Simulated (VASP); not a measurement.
# CuSe (P4/nmm) in VASP: a series of runs

Runs on CuSe. Level: PBEsol. Tasks: single point.

Everything below comes from runs of VASP 6.6.1. Logs are shortened: lines on timing, memory, paths and dates and some standing lists are left out, and cuts for length are marked.

### 1 The structure

Symmetry: P4/nmm, No. 129, tetragonal system. The conventional cell has a = 3.775 Å, b = 3.775 Å, c = 5.438 Å, α = 90.00°, β = 90.00°, γ = 90.00°. Cu (site symmetry -4m2) has 4 Se at 2.41 Å and 4 Cu at 2.67 Å as nearest neighbours. Se (site symmetry 4mm) is surrounded by 4 Cu at 2.41 Å.

The cell comes from a database or a generator and needn't be the stable form of this composition.

### 2 Single point, PBEsol

INCAR reads:

```
SYSTEM = CuSe
ALGO = Normal ; EDIFF = 1E-6
ENCUT = 520 ; GGA = PS
ISIF = 2 ; ISMEAR = -1
LASPH = .True. ; LCHARG = .True.
LELF = .True. ; LREAL = .False.
LVHAR = .True. ; LWAVE = .False.
NBANDS = 25 ; NELM = 100
PREC = Accurate ; SIGMA = 0.1
```

KPOINTS reads:

```
k-points
0
Gamma
  2 2 2
  0 0 0
```

POSCAR reads:

```
CuSe
1.0
    3.7745800000      0.0000000000      0.0000000000
    0.0000000000      3.7745800000      0.0000000000
    0.0000000000      0.0000000000      5.4383430000
Cu Se
2 2
Direct
    0.0000000000      0.0000000000      0.0000000000
    0.5000000000      0.5000000000      0.0000000000
    0.5000000000      0.0000000000      0.7229960000
    0.0000000000      0.5000000000      0.2770040000
```

Potentials or basis: VASP PAW PBE potentials, release 64 (Cu, Se).

Run with:

```sh
> cat potpaw_PBE.64/Cu/POTCAR potpaw_PBE.64/Se/POTCAR > POTCAR
> mpirun -np 1 vasp_std > vasp.out
```

OUTCAR:

```text
SYSTEM = CuSe
   EDIFF = 1E-6
   ENCUT = 520
   GGA = PS
   ISIF = 2
   ISMEAR = -1
   LASPH = .True.
   LREAL = .False.
   NELM = 100
   PREC = Accurate

 ion  position               nearest neighbor table
   1  0.000  0.000  0.000-   3 2.41   4 2.41   4 2.41   3 2.41   2 2.67   2 2.67   2 2.67   2 2.67

   2  0.500  0.500  0.000-   3 2.41   4 2.41   3 2.41   4 2.41   1 2.67   1 2.67   1 2.67   1 2.67

   3  0.500  0.000  0.723-   1 2.41   2 2.41   2 2.41   1 2.41
   4  0.000  0.500  0.277-   1 2.41   2 2.41   1 2.41   2 2.41

  LATTYP: Found a simple tetragonal cell.
 ALAT       =     3.7745800000
 C/A-ratio  =     1.4407809611

  Lattice vectors:

 A1 = (   3.7745800000,   0.0000000000,   0.0000000000)
 A2 = (   0.0000000000,   3.7745800000,   0.0000000000)
 A3 = (   0.0000000000,   0.0000000000,   5.4383430000)

Analysis of symmetry for initial positions (statically):
=====================================================================
 Subroutine PRICEL returns:
 Original cell was already a primitive cell.

 Routine SETGRP: Setting up the symmetry group for a
 simple tetragonal supercell.

 Subroutine GETGRP returns: Found 16 space group operations
 (whereof  8 operations were pure point group operations)
 out of a pool of 16 trial point group operations.

The static configuration has the point symmetry D_2d.
 The point group associated with its full space group is D_4h.

Analysis of symmetry for dynamics (positions and initial velocities):
=====================================================================
 Subroutine PRICEL returns:
 Original cell was already a primitive cell.

 Routine SETGRP: Setting up the symmetry group for a
 simple tetragonal supercell.

 Subroutine GETGRP returns: Found 16 space group operations
 (whereof  8 operations were pure point group operations)
 out of a pool of 16 trial point group operations.

The dynamic configuration has the point symmetry D_2d.
 The point group associated with its full space group is D_4h.

 Subroutine INISYM returns: Found 16 space group operations
 (whereof  8 operations are pure point group operations),
 and found     1 'primitive' translations

----------------------------------------------------------------------------------------

                                     Primitive cell

  volume of cell :      77.4825

  direct lattice vectors                    reciprocal lattice vectors
     3.774580000  0.000000000  0.000000000     0.264930138  0.000000000  0.000000000
     0.000000000  3.774580000  0.000000000     0.000000000  0.264930138  0.000000000
     0.000000000  0.000000000  5.438343000     0.000000000  0.000000000  0.183879538

  length of vectors
     3.774580000  3.774580000  5.438343000     0.264930138  0.264930138  0.183879538

  position of ions in fractional coordinates (direct lattice)
     0.000000000  0.000000000  0.000000000
     0.500000000  0.500000000  0.000000000
     0.500000000  0.000000000  0.722996000
     0.000000000  0.500000000  0.277004000

  ion indices of the primitive-cell ions
   primitive index   ion index
                 1           1
                 2           2
                 3           3
                 4           4

----------------------------------------------------------------------------------------

 KPOINTS: k-points

Automatic generation of k-mesh.
 Grid dimensions read from file:
 generate k-points for:    2    2    2

 Generating k-lattice:

  Cartesian coordinates                     Fractional coordinates (reciprocal lattice)
     0.132465069  0.000000000  0.000000000     0.500000000  0.000000000  0.000000000
     0.000000000  0.132465069  0.000000000     0.000000000  0.500000000  0.000000000
     0.000000000  0.000000000  0.091939769     0.000000000  0.000000000  0.500000000

  Length of vectors
     0.132465069  0.132465069  0.091939769

  Shift w.r.t. Gamma in fractional coordinates (k-lattice)
     0.000000000  0.000000000  0.000000000

 Subroutine IBZKPT returns following result:
 ===========================================

 Found      6 irreducible k-points:

 Following reciprocal coordinates:
            Coordinates               Weight
  0.000000  0.000000  0.000000      1.000000
  0.500000  0.000000  0.000000      2.000000
  0.500000  0.500000  0.000000      1.000000
  0.000000  0.000000  0.500000      1.000000
  0.500000  0.000000  0.500000      2.000000
  0.500000  0.500000  0.500000      1.000000
   k-points           NKPTS =      6   k-points in BZ     NKDIM =      6   number of bands    NBANDS=     25
   number of dos      NEDOS =    301   number of ions     NIONS =      4
   total plane-waves  NPLWV =  31360
   dimension x,y,z NGX =    28 NGY =   28 NGZ =   40
   dimension x,y,z NGXF=    56 NGYF=   56 NGZF=   80
   ions per type =               2   2
   NGX,Y,Z   is equivalent  to a cutoff of  12.33, 12.33, 12.23 a.u.
   NGXF,Y,Z  is equivalent  to a cutoff of  24.66, 24.66, 24.46 a.u.
 SYSTEM =  CuSe
   PREC   = accura    normal or accurate (medium, high low for compatibility)
   ISTART =      0    job   : 0-new  1-cont  2-samecut
   ICHARG =      2    charge: 1-file 2-atom 10-const
   ISPIN  =      1    spin polarized calculation?
   LNONCOLLINEAR =      F non collinear calculations
   LSORBIT =      F    spin-orbit coupling
   LASPH  =      T    aspherical Exc in radial PAW
   ENCUT  =  520.0 eV  38.22 Ry    6.18 a.u.   7.02  7.02 10.11*2*pi/ulx,y,z
   NELM   =    100;   NELMIN=  2; NELMDL= -5     # of ELM steps
   EDIFF  = 0.1E-05   stopping-criterion for ELM
   LREAL  =      F    real-space projection
   EDIFFG = 0.1E-04   stopping-criterion for IOM
   NSW    =      0    number of steps for IOM
   IBRION =     -1    ionic relax: 0-MD 1-quasi-New 2-CG
   NFREE  =      0    steps in history (QN), initial steepest desc. (CG)
   ISIF   =      2    stress and relaxation
   ISYM   =      2    0-nonsym 1-usesym 2-fastsym
   POTIM  = 0.5000    time-step for ionic-motion
   TEBEG  =    0.0;   TEEND  =   0.0 temperature during run
   PSTRESS=    0.0 pullay stress
   NELECT =      34.0000    total number of electrons
   NUPDOWN=      -1.0000    fix difference up-down
   EMIN   =  10.00;   EMAX   =-10.00  energy-range for DOS
   EFERMI =   0.00;   METHOD = LEGACY
   ISMEAR =    -1;   SIGMA  =   0.10  broadening in eV -4-tet -1-fermi 0-gaus
   EFERMI_NEDOS =   21; number of points for ismear=-14 and -15
   IALGO  =     38    algorithm
   IMIX   =      4    mixing-type and parameters
     AMIX     =   0.40;   BMIX     =  1.00
     AMIX_MAG =   1.60;   BMIX_MAG =  1.00
  volume/ion in A,a.u.               =      19.37       130.72
  Fermi-wavevector in a.u.,A,eV,Ry     =   1.244037  2.350888 21.056747  1.547627
  Thomas-Fermi vector in A             =   2.378321
   LORBIT       =      0    0 simple, 1 ext, 2 COOP (PROOUT), +10 PAW based schemes
   GGA     = PS    functional components
   LHFCALC =     F    Hartree Fock is set to
   AEXX    =    0.0000 exact exchange contribution
   IVDW    =     0    specifies the selected vdW correction
   LEPSILON=     F    determine dielectric tensor
   LRPA    =     F    only Hartree local field effects (RPA)
 non-spin polarized calculation
  energy-cutoff  :      520.00
  volume of cell :       77.48
 maximum number of plane-waves:      2086
   NGX = 15   NGY = 15   NGZ = 21

 number of electron      33.9999972 magnetization

 Free energy of the ion-electron system (eV)
  ---------------------------------------------------
  ext. energy  EPLUGINS =         0.00000000
  ---------------------------------------------------
  free energy    TOTEN  =       -16.04330264 eV

  energy without entropy =      -15.81793451  energy(sigma->0) =      -15.93061857

 E-fermi :   4.1827     XC(G=0): -10.2506

 val. band max:        4.1070929878   @ k =   0.5000   0.0000   0.0000
 cond. band min:       4.1995935669   @ k =   0.0000   0.0000   0.0000
 fundamental gap:      0.0925005791
 Fermi energy:         4.1827456490

 k-point     1 :       0.0000    0.0000    0.0000
  band No.  band energies     occupation
      1     -10.0965      2.00000
      2      -8.6890      2.00000
      3      -1.8838      2.00000
      4      -0.2280      2.00000
      5      -0.1942      2.00000
      6      -0.1942      2.00000
      7       0.2349      2.00000
      8       0.6457      2.00000
      9       0.6457      2.00000
     10       1.2969      2.00000
     11       1.4576      2.00000
     12       1.7714      2.00000
     13       2.1952      2.00000
     14       2.3182      2.00000
     15       2.3182      2.00000
     16       4.1996      0.91596
     17       5.0711      0.00028
     18       5.0711      0.00028
     19       6.5394      0.00000
     20       8.0621      0.00000
     21       8.2253      0.00000
     22      10.3559      0.00000
     23      10.3559      0.00000
     24      10.8087      0.00000
     25      15.6303      0.00000

 k-point     2 :       0.5000    0.0000    0.0000
  band No.  band energies     occupation
      1      -9.0606      2.00000
      2      -9.0606      2.00000
      3      -1.0195      2.00000
      4      -1.0195      2.00000
      5      -0.1932      2.00000
      6      -0.1932      2.00000
      7       0.1153      2.00000
      8       0.1153      2.00000
      9       1.0151      2.00000
     10       1.0151      2.00000
     11       1.1719      2.00000
     12       1.1719      2.00000
     13       1.2689      2.00000
     14       1.2689      2.00000
     15       2.8132      2.00000
     16       2.8132      2.00000
     17       4.1071      1.36120
     18       4.1071      1.36120
     19       9.3837      0.00000
     20       9.3837      0.00000
     21      10.2264      0.00000
     22      10.2264      0.00000
     23      12.3876      0.00000
     24      12.3876      0.00000
     25      12.7138      0.00000

 k-point     3 :       0.5000    0.5000    0.0000
  band No.  band energies     occupation
      1      -8.6582      2.00000
      2      -8.6582      2.00000
      3      -1.8077      2.00000
      4      -1.8077      2.00000
      5       0.3908      2.00000
      6       0.3908      2.00000
      7       0.6020      2.00000
      8       0.6020      2.00000
      9       0.6336      2.00000
     10       0.6336      2.00000
     11       1.4552      2.00000
     12       1.4552      2.00000
     13       1.7732      2.00000
     14       1.7732      2.00000
     15       2.1568      2.00000
     16       2.1568      2.00000
     17       2.4529      2.00000
     18       2.4529      2.00000
     19       7.4220      0.00000
     20       7.4220      0.00000
     21       8.0009      0.00000
     22       8.0009      0.00000
     23      16.6544      0.00000
     24      16.6811      0.00000
     25      16.7735      0.00000

 k-point     4 :       0.0000    0.0000    0.5000
  band No.  band energies     occupation
      1      -9.6032      2.00000
      2      -9.3378      2.00000
      3      -1.0178      2.00000
      4      -0.8991      2.00000
      5      -0.3322      2.00000
      6      -0.3322      2.00000
      7       0.2356      2.00000
      8       0.8072      2.00000
      9       0.8072      2.00000
     10       1.3248      2.00000
     11       1.7153      2.00000
     12       1.7711      2.00000
     13       2.1952      2.00000
     14       2.7157      2.00000
     15       2.7157      2.00000
     16       3.1159      1.99995
     17       4.2546      0.65541
     18       4.2546      0.65541
     19       8.4799      0.00000
     20       8.8778      0.00000
     21       9.1088      0.00000
     22       9.2851      0.00000
     23      11.6233      0.00000
     24      11.6770      0.00000
     25      11.6770      0.00000

 k-point     5 :       0.5000    0.0000    0.5000
  band No.  band energies     occupation
      1      -9.0283      2.00000
      2      -9.0283      2.00000
      3      -1.7234      2.00000
      4      -1.7234      2.00000
      5       0.1062      2.00000
      6       0.1062      2.00000
      7       0.2567      2.00000
      8       0.2567      2.00000
      9       1.0106      2.00000
     10       1.0106      2.00000
     11       1.1266      2.00000
     12       1.1266      2.00000
     13       1.2054      2.00000
     14       1.2054      2.00000
     15       4.0209      1.66925
     16       4.0209      1.66925
     17       4.2002      0.91274
     18       4.2002      0.91274
     19       7.5870      0.00000
     20       7.5870      0.00000
     21      10.8130      0.00000
     22      10.8130      0.00000
     23      11.1996      0.00000
     24      11.1996      0.00000
     25      13.7682      0.00000

 k-point     6 :       0.5000    0.5000    0.5000
  band No.  band energies     occupation
      1      -8.6497      2.00000
      2      -8.6497      2.00000
      3      -1.3890      2.00000
      4      -1.3890      2.00000
      5      -0.0555      2.00000
      6      -0.0555      2.00000
      7       0.6034      2.00000
      8       0.6034      2.00000
      9       0.7515      2.00000
     10       0.7515      2.00000
     11       1.1740      2.00000
     12       1.1740      2.00000
     13       1.4546      2.00000
     14       1.4546      2.00000
     15       1.5720      2.00000
     16       1.5720      2.00000
     17       2.6870      2.00000
     18       2.6870      2.00000
     19       9.7309      0.00000
     20       9.7309      0.00000
     21      10.7001      0.00000
     22      10.7001      0.00000
     23      12.1928      0.00000
     24      12.1951      0.00000
     25      12.2383      0.00000

------------------------ aborting loop because EDIFF is reached ----------------------------------------

  FORCE on cell =-STRESS in cart. coord.  units (eV):
  Direction    XX          YY          ZZ          XY          YZ          ZX
  --------------------------------------------------------------------------------------
  -------------------------------------------------------------------------------------
  Total        0.2618547      0.2618547      0.4152374      0.0000000      0.0000000      0.0000000
  in kB        5.4146089      5.4146089      8.5862428      0.0000000      0.0000000      0.0000000
  external PRESSURE =       6.4718202 kB  Pullay stress =       0.0000000 kB

 VOLUME and BASIS-vectors are now :
 -----------------------------------------------------------------------------
  energy-cutoff  :      520.00
  volume of cell :       77.48
      direct lattice vectors                 reciprocal lattice vectors
     3.774580000  0.000000000  0.000000000     0.264930138  0.000000000  0.000000000
     0.000000000  3.774580000  0.000000000     0.000000000  0.264930138  0.000000000
     0.000000000  0.000000000  5.438343000     0.000000000  0.000000000  0.183879538

 POSITION                                       TOTAL-FORCE (eV/Angst)
 -----------------------------------------------------------------------------------
      0.00000      0.00000      0.00000        -0.000000     -0.000000      0.000000
      1.88729      1.88729      0.00000         0.000000      0.000000      0.000000
      1.88729      0.00000      3.93190         0.000000      0.000000      0.089616
      0.00000      1.88729      1.50644        -0.000000      0.000000     -0.089616
 -----------------------------------------------------------------------------------
    total drift:                                0.000000      0.000000     -0.000000

  FREE ENERGIE OF THE ION-ELECTRON SYSTEM (eV)
  ---------------------------------------------------
  free  energy   TOTEN  =       -16.0433026393 eV

  energy  without entropy=      -15.8179345088  energy(sigma->0) =      -15.93061857
```

It took 13 s on 1 thread of Intel Xeon Platinum 8375C at 2.90GHz (Ice Lake), shared host; peak memory 0.17 GiB.

What came out:

- Free energy: -16.0433 eV
- Pressure: 0.6 GPa
- Largest force: 0.090 eV/Å
- Band gap on the k mesh: none (metal or under the smearing width)

Forces in eV/Å, atoms in the order of the input:
```
Cu   0.000  0.000  0.000
Cu   0.000  0.000  0.000
Se   0.000  0.000  0.090
Se   0.000  0.000 -0.090
```

Stress tensor (GPa, compression positive):
```
0.54 0.00 0.00
0.00 0.54 0.00
0.00 0.00 0.86
```

Levels at points of the mesh, in eV from the Fermi level:
```
           k point  band 13  band 14  band 15  band 16  band 17  band 18  band 19  band 20  band 21  band 22
(0.00, 0.00, 0.00)    -1.99    -1.86    -1.86     0.02     0.89     0.89     2.36     3.88     4.04     6.17
(0.50, 0.00, 0.00)    -2.91    -2.91    -1.37    -1.37    -0.08    -0.08     5.20     5.20     6.04     6.04
(0.50, 0.50, 0.00)    -2.41    -2.41    -2.03    -2.03    -1.73    -1.73     3.24     3.24     3.82     3.82
(0.00, 0.00, 0.50)    -1.99    -1.47    -1.47    -1.07     0.07     0.07     4.30     4.70     4.93     5.10
(0.50, 0.00, 0.50)    -2.98    -2.98    -0.16    -0.16     0.02     0.02     3.40     3.40     6.63     6.63
(0.50, 0.50, 0.50)    -2.73    -2.73    -2.61    -2.61    -1.50    -1.50     5.55     5.55     6.52     6.52
```

Caveat: the k mesh is coarse (spacing up to 0.83 Å⁻¹), so the values aren't converged; the PAW data sets were made with another functional, which shifts forces and pressure a little; the run has no spin polarisation. With open d or f shells a metallic result of PBEsol can be an artefact of self-interaction; +U or a hybrid may open a gap.

(Continued in part 2 of 2.)
